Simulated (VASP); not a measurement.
# CdAg (Pm-3m) in VASP: a series of runs, part 2 of 2

VASP 6.6.1. The steps go on from the part before.

**3. Relaxation of cell and atoms, r2SCAN**

This run uses another cell than the first one, of 18.46 Å³/atom.

Input file POSCAR:

```
CdAg
1.0
    3.3300000000      0.0000000000      0.0000000000
    0.0000000000      3.3300000000      0.0000000000
    0.0000000000      0.0000000000      3.3300000000
Cd Ag
1 1
Direct
    0.5000000000      0.5000000000      0.5000000000
    0.0000000000      0.0000000000      0.0000000000
```

Input file INCAR.step1:

```
SYSTEM = CdAg
PREC = Accurate
ENCUT = 600
ISMEAR = -1
SIGMA = 0.1
LREAL = .False.
LASPH = .True.
NELM = 100
GGA = PE
ALGO = Normal
EDIFF = 1E-4
LWAVE = .True.
LCHARG = .False.
```

Input file INCAR.step2:

```
SYSTEM = CdAg
PREC = Accurate
ENCUT = 600
EDIFF = 1E-6
ISMEAR = -1
SIGMA = 0.1
LREAL = .False.
LASPH = .True.
NELM = 100
ALGO = Normal
ISIF = 3
LWAVE = .False.
LCHARG = .False.
METAGGA = R2SCAN
LMIXTAU = .True.
IBRION = 2
NSW = 100
EDIFFG = -0.002
ISTART = 1
```

Input file KPOINTS:

```
regular mesh
0
Gamma
  14 14 14
  0 0 0
```

Potentials or basis: VASP PAW PBE potentials, release 64 (Cd, Ag).

Started as:

```sh
$ cat potpaw_PBE.64/Cd/POTCAR potpaw_PBE.64/Ag/POTCAR > POTCAR
$ cp INCAR.step1 INCAR
$ mpirun -np 1 vasp_std > vasp.out
$ cp INCAR.step2 INCAR
$ mpirun -np 1 vasp_std > vasp.out
```

OUTCAR:

```text
SYSTEM = CdAg
   PREC = Accurate
   ENCUT = 600
   EDIFF = 1E-6
   ISMEAR = -1
   LREAL = .False.
   LASPH = .True.
   NELM = 100
   ISIF = 3
   METAGGA = R2SCAN
   IBRION = 2
   NSW = 100
   EDIFFG = -0.002
   ISTART = 1

 ion  position               nearest neighbor table
   1  0.500  0.500  0.500-   2 2.88   2 2.88   2 2.88   2 2.88   2 2.88   2 2.88   2 2.88   2 2.88

   2  0.000  0.000  0.000-   1 2.88   1 2.88   1 2.88   1 2.88   1 2.88   1 2.88   1 2.88   1 2.88

  LATTYP: Found a simple cubic cell.
 ALAT       =     3.3300000000

  Lattice vectors:

 A1 = (   3.3300000000,   0.0000000000,   0.0000000000)
 A2 = (   0.0000000000,   3.3300000000,   0.0000000000)
 A3 = (   0.0000000000,   0.0000000000,   3.3300000000)

Analysis of symmetry for initial positions (statically):
=====================================================================
 Subroutine PRICEL returns:
 Original cell was already a primitive cell.

 Routine SETGRP: Setting up the symmetry group for a
 simple cubic supercell.

 Subroutine GETGRP returns: Found 48 space group operations
 (whereof 48 operations were pure point group operations)
 out of a pool of 48 trial point group operations.

The static configuration has the point symmetry O_h .

Analysis of symmetry for dynamics (positions and initial velocities):
=====================================================================
 Subroutine PRICEL returns:
 Original cell was already a primitive cell.
[... 191 lines left out ...]
--------------------------------------- Ionic step        2  -------------------------------------------

 number of electron      22.9999989 magnetization

 E-fermi :   5.5803     XC(G=0): -12.5007

 val. band max:        5.4778683280   @ k =   0.3571   0.3571   0.0714
 cond. band min:       5.5993793269   @ k =   0.2857   0.0000   0.0000
 fundamental gap:      0.1215109989
 Fermi energy:         5.5802547432

 k-point     1 :       0.0000    0.0000    0.0000
  band No.  band energies     occupation
      1      -4.2893      2.00000
      2      -4.2893      2.00000
      3      -3.6091      2.00000
      4      -3.6091      2.00000
      5      -3.6091      2.00000
      6      -3.3486      2.00000
      7       0.0947      2.00000
      8       0.0947      2.00000
      9       0.9704      2.00000
     10       0.9704      2.00000
     11       0.9704      2.00000
     12      10.8394      0.00000
     13      10.8394      0.00000
     14      10.8394      0.00000
[... 522 lines left out ...]
--------------------------------------- Ionic step        5  -------------------------------------------

 number of electron      22.9999991 magnetization

 Free energy of the ion-electron system (eV)
  ---------------------------------------------------
  ext. energy  EPLUGINS =         0.00000000
  ---------------------------------------------------
  free energy    TOTEN  =       -41.58290181 eV

  energy without entropy =      -41.56740685  energy(sigma->0) =      -41.57515433

 E-fermi :   5.6720     XC(G=0): -12.5589

 val. band max:        5.5583996204   @ k =   0.3571   0.3571   0.0714
 cond. band min:       5.6939166824   @ k =   0.2857   0.0000   0.0000
 fundamental gap:      0.1355170620
 Fermi energy:         5.6720017453

 k-point     1 :       0.0000    0.0000    0.0000
  band No.  band energies     occupation
      1      -4.2305      2.00000
      2      -4.2305      2.00000
      3      -3.5338      2.00000
      4      -3.5338      2.00000
      5      -3.5338      2.00000
      6      -3.3262      2.00000
      7       0.1570      2.00000
      8       0.1570      2.00000
      9       1.0457      2.00000
     10       1.0457      2.00000
     11       1.0457      2.00000
     12      10.9523      0.00000
     13      10.9523      0.00000
     14      10.9523      0.00000
[... 444 lines left out ...]
  FREE ENERGIE OF THE ION-ELECTRON SYSTEM (eV)
  ---------------------------------------------------
  free  energy   TOTEN  =       -41.5829018072 eV

  energy  without entropy=      -41.5674068485  energy(sigma->0) =      -41.57515433

 reached required accuracy - stopping structural energy minimisation
```

OUTCAR.step1:

```text
SYSTEM = CdAg
   PREC = Accurate
   ENCUT = 600
   ISMEAR = -1
   LREAL = .False.
   LASPH = .True.
[... 654 lines left out ...]
      1.66500      1.66500      1.66500         0.000000      0.000000      0.000000
      0.00000      0.00000      0.00000         0.000000      0.000000      0.000000
 -----------------------------------------------------------------------------------
    total drift:                                0.000000      0.000000      0.000000

  FREE ENERGIE OF THE ION-ELECTRON SYSTEM (eV)
  ---------------------------------------------------
  free  energy   TOTEN  =        -3.5587452393 eV

  energy  without entropy=       -3.5428041543  energy(sigma->0) =       -3.55077470
```

OSZICAR.step1:

```text
N       E                     dE             d eps       ncg     rms          rms(c)
DAV:   1     0.162799905497E+03    0.16280E+03   -0.13282E+04  3608   0.167E+03
DAV:   2    -0.103328639459E+01   -0.16383E+03   -0.15888E+03  3684   0.373E+02
DAV:   3    -0.387937630953E+01   -0.28461E+01   -0.28416E+01  4510   0.595E+01
DAV:   4    -0.388486325227E+01   -0.54869E-02   -0.54868E-02  4244   0.225E+00
DAV:   5    -0.388489780844E+01   -0.34556E-04   -0.34556E-04  4637   0.187E-01    0.644E+00
DAV:   6    -0.358012790184E+01    0.30477E+00   -0.12124E+00  3656   0.126E+01    0.430E+00
DAV:   7    -0.356295342272E+01    0.17174E-01   -0.37662E-02  4181   0.323E+00    0.260E+00
DAV:   8    -0.355878454278E+01    0.41689E-02   -0.93363E-03  4223   0.109E+00    0.262E-01
DAV:   9    -0.355871755744E+01    0.66985E-04   -0.11511E-03  4111   0.528E-01    0.918E-02
DAV:  10    -0.355874523929E+01   -0.27682E-04   -0.55490E-05  2052   0.112E-01
   1 F= -.35587452E+01 E0= -.35507747E+01  d E =-.159411E-01
```

It took 12 min on 1 thread of AMD EPYC 9R14 (Zen 4), shared host; peak memory 0.21 GiB.

Results:

```yaml
Free_energy: -41.5829 eV
Relaxed_volume: 18.80 Å³/atom
Relaxed_cell: a = 3.350 Å, b = 3.350 Å, c = 3.350 Å, α = 90.00°, β = 90.00°, γ = 90.00°
Space_group_after_relaxing_to_0.1_Å: Pm-3m (No. 221)
Energy_gained_by_relaxing: 1.6 meV/atom
Ionic_steps: 5
Pressure_after_relaxing: 0.0 GPa
Band_gap_on_the_k_mesh: zero (an odd number of electrons rules out a gap without spin polarisation)
```

Step by step:
```
step  energy change (eV)  largest force (eV/Å)  pressure (GPa)  volume (Å³)
   1              0.0000                0.0000            1.62        36.93
   2             -0.0023                0.0000           -0.79        37.93
   3             -0.0032                0.0000            0.09        37.57
   4             -0.0032                0.0000           -0.08        37.61
   5             -0.0032                0.0000           -0.01        37.59
```

Final structure:
```
Cd Ag
1.0
     3.34993    0.00000    0.00000
     0.00000    3.34993    0.00000
     0.00000    0.00000    3.34993
Cd Ag
1 1
Direct
  0.50000 0.50000 0.50000
  0.00000 0.00000 0.00000
```

Caveat: the PAW data sets were made with another functional, which shifts forces and pressure a little. Zero-point motion and thermal expansion aren't in these numbers.

The gap in the log of VASP goes by the Fermi energy; the results here count the filled bands.